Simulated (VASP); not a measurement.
# Tc (P6_3/mmc) in VASP: single point with PBE

Aim: the single point of Tc with PBE.

Everything below comes from runs of VASP 6.6.1. Logs are shortened: lines on timing, memory, paths and dates and some standing lists are left out, and cuts for length are marked.

## Step 1: The cell of the first run

The structure is hexagonal, space group P6_3/mmc (No. 194). Conventional cell: a = 2.684 Å, b = 2.684 Å, c = 4.308 Å, α = 90.00°, β = 90.00°, γ = 120.00°. Tc (site symmetry -6m2) has 12 Tc at 2.65 to 2.68 Å within 3.5 Å.

## Step 2: Single point, PBE, non-collinear spin, zero start, spin-orbit coupling

The input, INCAR:

```
SYSTEM = Tc
  PREC = Accurate
  ENCUT = 520
  EDIFF = 1E-7
  ISMEAR = -1
  SIGMA = 0.05
  LREAL = .False.
  LASPH = .True.
  NELM = 150
  ALGO = Normal
  ISIF = 2
  LWAVE = .False.
  LCHARG = .True.
  MAGMOM = 0 0 0 0 0 0
  LORBIT = 11
  LSORBIT = .True.
  GGA_COMPAT = .False.
  LORBMOM = .True.
  LMAXMIX = 4
  GGA = PE
  LVHAR = .True.
  NBANDS = 38
```

The input, KPOINTS:

```
Automatic mesh
0
Gamma
  9 9 5
  0 0 0
```

The input, POSCAR:

```
Tc
1.0
    2.6840659400      0.0000000000      0.0000000000
   -1.3420329700      2.3244692900      0.0000000000
    0.0000000000      0.0000000000      4.3082197100
Tc
2
Direct
    0.3333333333      0.6666666667      0.2500000000
    0.6666666667      0.3333333333      0.7500000000
```

Potentials or basis: VASP PAW PBE potentials, release 64 (Tc_pv).

The run is started by

```sh
$ cat potpaw_PBE.64/Tc_pv/POTCAR > POTCAR
$ mpirun -np 1 vasp_ncl > vasp.out
```

OUTCAR:

```text
SYSTEM = Tc
   PREC = Accurate
   ENCUT = 520
   EDIFF = 1E-7
   ISMEAR = -1
   LREAL = .False.
   LASPH = .True.
   NELM = 150
   ISIF = 2
   LORBIT = 11
   LSORBIT = .True.
   GGA = PE

 ion  position               nearest neighbor table
   1  0.333  0.667  0.250-   2 2.65   2 2.65   2 2.65   2 2.65   2 2.65   2 2.65
   2  0.667  0.333  0.750-   1 2.65   1 2.65   1 2.65   1 2.65   1 2.65   1 2.65

  LATTYP: Found a hexagonal cell.
 ALAT       =     2.6840659400
 C/A-ratio  =     1.6051094892

  Lattice vectors:

 A1 = (   2.6840659400,   0.0000000000,   0.0000000000)
 A2 = (  -1.3420329700,   2.3244692900,   0.0000000000)
 A3 = (   0.0000000000,   0.0000000000,   4.3082197100)

Analysis of symmetry for initial positions (statically):
=====================================================================
 Subroutine PRICEL returns:
 Original cell was already a primitive cell.

 Routine SETGRP: Setting up the symmetry group for a
 hexagonal supercell.

 Subroutine GETGRP returns: Found 24 space group operations
 (whereof 12 operations were pure point group operations)
 out of a pool of 24 trial point group operations.

The static configuration has the point symmetry D_3d.
 The point group associated with its full space group is D_6h.

Analysis of symmetry for dynamics (positions and initial velocities):
=====================================================================
 Subroutine PRICEL returns:
 Original cell was already a primitive cell.

 Routine SETGRP: Setting up the symmetry group for a
 hexagonal supercell.

 Subroutine GETGRP returns: Found 24 space group operations
 (whereof 12 operations were pure point group operations)
 out of a pool of 24 trial point group operations.

The dynamic configuration has the point symmetry D_3d.
 The point group associated with its full space group is D_6h.

Analysis of structural, dynamic, and magnetic symmetry:
=====================================================================
 Subroutine PRICEL returns:
 Original cell was already a primitive cell.

 Routine SETGRP: Setting up the symmetry group for a
 hexagonal supercell.

 Subroutine GETGRP returns: Found 24 space group operations
 (whereof 12 operations were pure point group operations)
 out of a pool of 24 trial point group operations.

The overall configuration has the point symmetry D_3d.
 The point group associated with its full space group is D_6h.

 Subroutine INISYM returns: Found 24 space group operations
 (whereof 12 operations are pure point group operations),
 and found     1 'primitive' translations

----------------------------------------------------------------------------------------

                                     Primitive cell

  volume of cell :      26.8791

  direct lattice vectors                    reciprocal lattice vectors
     2.684065940  0.000000000  0.000000000     0.372569088  0.215102863  0.000000000
    -1.342032970  2.324469290  0.000000000     0.000000000  0.430205727  0.000000000
     0.000000000  0.000000000  4.308219710     0.000000000  0.000000000  0.232114439

  length of vectors
     2.684065940  2.684065940  4.308219710     0.430205727  0.430205727  0.232114439

  position of ions in fractional coordinates (direct lattice)
     0.333333333  0.666666667  0.250000000
     0.666666667  0.333333333  0.750000000

  ion indices of the primitive-cell ions
   primitive index   ion index
                 1           1
                 2           2

----------------------------------------------------------------------------------------

 KPOINTS: Automatic mesh

Automatic generation of k-mesh.
 Grid dimensions read from file:
 generate k-points for:    9    9    5

 Generating k-lattice:

[... 99 lines left out ...]

 number of electron      26.0000010 magnetization      -0.0000000     -0.0000000      0.0000000

 number of electron      26.0000010 magnetization       0.0000000      0.0000000      0.0000000

 number of electron      26.0000010 magnetization      -0.0000000     -0.0000000     -0.0000000

 Free energy of the ion-electron system (eV)
  ---------------------------------------------------
  ext. energy  EPLUGINS =         0.00000000
  ---------------------------------------------------
  free energy    TOTEN  =       -20.74970280 eV

  energy without entropy =      -20.73638002  energy(sigma->0) =      -20.74304141

 E-fermi :  13.8618     XC(G=0): -14.1713

 val. band max:       13.8579341287   @ k =   0.2222  -0.0000   0.0000
 cond. band min:      13.8908638518   @ k =   0.2222  -0.0000   0.2000
 fundamental gap:      0.0329297232
 Fermi energy:        13.8617707968

 k-point     1 :       0.0000    0.0000    0.0000
  band No.  band energies     occupation
      1     -27.0220      1.00000
      2     -27.0220      1.00000
      3     -26.2640      1.00000
      4     -26.2640      1.00000
      5     -24.3929      1.00000
      6     -24.3929      1.00000
[... 973 lines left out ...]
     37      23.4478      0.00000
     38      23.4478      0.00000

 [... further k-points ...]

------------------------ aborting loop because EDIFF is reached ----------------------------------------

  FORCE on cell =-STRESS in cart. coord.  units (eV):
  Direction    XX          YY          ZZ          XY          YZ          ZX
  --------------------------------------------------------------------------------------
  -------------------------------------------------------------------------------------
  Total        4.2092608      4.2092608      4.1190315      0.0000000      0.0000000     -0.0000000
  in kB      250.9005301    250.9005303    245.5222497      0.0000000      0.0000000     -0.0000000
  external PRESSURE =     249.1077700 kB  Pullay stress =       0.0000000 kB

 VOLUME and BASIS-vectors are now :
 -----------------------------------------------------------------------------
  energy-cutoff  :      520.00
  volume of cell :       26.88
      direct lattice vectors                 reciprocal lattice vectors
     2.684065940  0.000000000  0.000000000     0.372569088  0.215102863  0.000000000
    -1.342032970  2.324469290  0.000000000     0.000000000  0.430205727  0.000000000
     0.000000000  0.000000000  4.308219710     0.000000000  0.000000000  0.232114439

 POSITION                                       TOTAL-FORCE (eV/Angst)
 -----------------------------------------------------------------------------------
     -0.00000      1.54965      1.07705         0.000000      0.000000      0.000000
      1.34203      0.77482      3.23116        -0.000000     -0.000000      0.000000
 -----------------------------------------------------------------------------------
    total drift:                                0.000000     -0.000000      0.000000

  FREE ENERGIE OF THE ION-ELECTRON SYSTEM (eV)
  ---------------------------------------------------
  free  energy   TOTEN  =       -20.7497028017 eV

  energy  without entropy=      -20.7363800174  energy(sigma->0) =      -20.74304141

 orbital moment (x)

 # of ion     p       d       tot
 ----------------------------------------
  1        -0.000   0.000   0.000
  2        -0.000   0.000   0.000
 ----------------------------------------
           -0.000   0.000   0.000

 orbital moment (y)

 # of ion     p       d       tot
 ----------------------------------------
  1         0.000   0.000   0.000
  2         0.000   0.000   0.000
 ----------------------------------------
            0.000   0.000   0.000

 orbital moment (z)

 # of ion     p       d       tot
 ----------------------------------------
  1        -0.000   0.000  -0.000
  2        -0.000   0.000  -0.000
 ----------------------------------------
           -0.000   0.000  -0.000

 Spin-Orbit-Coupling matrix elements

 Ion:    1  E_soc:     -0.1951374
 l=   1
     0.0000000    -0.0262274    -0.0263083
    -0.0262274     0.0000000    -0.0262274
    -0.0263083    -0.0262274     0.0000000
 l=   2
     0.0000000    -0.0012432     0.0000000    -0.0012432    -0.0050914
    -0.0012432     0.0000000    -0.0037304    -0.0012805    -0.0012432
     0.0000000    -0.0037304     0.0000000    -0.0037304     0.0000000
    -0.0012432    -0.0012805    -0.0037304     0.0000000    -0.0012432
    -0.0050914    -0.0012432     0.0000000    -0.0012432     0.0000000
 l=   3
     0.0000000     0.0000000     0.0000000     0.0000000     0.0000000     0.0000000     0.0000000
     0.0000000     0.0000000     0.0000000     0.0000000     0.0000000     0.0000000     0.0000000
     0.0000000     0.0000000     0.0000000     0.0000000     0.0000000     0.0000000     0.0000000
     0.0000000     0.0000000     0.0000000     0.0000000     0.0000000     0.0000000     0.0000000
     0.0000000     0.0000000     0.0000000     0.0000000     0.0000000     0.0000000     0.0000000
     0.0000000     0.0000000     0.0000000     0.0000000     0.0000000     0.0000000     0.0000000
     0.0000000     0.0000000     0.0000000     0.0000000     0.0000000     0.0000000     0.0000000

 Ion:    2  E_soc:     -0.1951374
 l=   1
     0.0000000    -0.0262274    -0.0263083
    -0.0262274     0.0000000    -0.0262274
    -0.0263083    -0.0262274     0.0000000
 l=   2
     0.0000000    -0.0012432     0.0000000    -0.0012432    -0.0050914
    -0.0012432     0.0000000    -0.0037304    -0.0012805    -0.0012432
     0.0000000    -0.0037304     0.0000000    -0.0037304     0.0000000
    -0.0012432    -0.0012805    -0.0037304     0.0000000    -0.0012432
    -0.0050914    -0.0012432     0.0000000    -0.0012432     0.0000000
 l=   3
     0.0000000     0.0000000     0.0000000     0.0000000     0.0000000     0.0000000     0.0000000
     0.0000000     0.0000000     0.0000000     0.0000000     0.0000000     0.0000000     0.0000000
     0.0000000     0.0000000     0.0000000     0.0000000     0.0000000     0.0000000     0.0000000
     0.0000000     0.0000000     0.0000000     0.0000000     0.0000000     0.0000000     0.0000000
     0.0000000     0.0000000     0.0000000     0.0000000     0.0000000     0.0000000     0.0000000
     0.0000000     0.0000000     0.0000000     0.0000000     0.0000000     0.0000000     0.0000000
     0.0000000     0.0000000     0.0000000     0.0000000     0.0000000     0.0000000     0.0000000

 total charge

# of ion       s       p       d       tot
------------------------------------------
    1        0.510   6.547   5.232  12.289
    2        0.510   6.547   5.232  12.289
--------------------------------------------------
tot          1.019  13.095  10.464  24.578

 magnetization (x)

# of ion       s       p       d       tot
------------------------------------------
    1        0.000  -0.000  -0.000  -0.000
    2        0.000  -0.000   0.000  -0.000
--------------------------------------------------
tot          0.000  -0.000  -0.000  -0.000

 magnetization (y)

# of ion       s       p       d       tot
------------------------------------------
    1        0.000   0.000   0.000   0.000
    2        0.000   0.000   0.000   0.000
--------------------------------------------------
tot          0.000   0.000   0.000   0.000

 magnetization (z)

# of ion       s       p       d       tot
------------------------------------------
    1        0.000   0.000   0.000   0.000
    2        0.000   0.000   0.000   0.000
--------------------------------------------------
tot          0.000   0.000   0.000   0.000
```

It took 66 s on 1 thread of Intel Xeon Platinum 8259CL at 2.50GHz (Skylake/Cascade Lake), shared host; peak memory 0.21 GiB.

Results:

| Quantity | Value |
| --- | --- |
| Free energy | -20.7497 eV |
| Pressure | 24.9 GPa |
| Net moment | 0.00 μB per cell |
| Valence electrons inside the program's atomic spheres | Tc 12.29 |

Stress tensor (GPa, compression positive):
```
25.09  0.00  0.00
 0.00 25.09  0.00
 0.00  0.00 24.55
```

Moments on the atoms (μB; x, y, z):
```
Tc  0.00 0.00 0.00
Tc  0.00 0.00 0.00
```
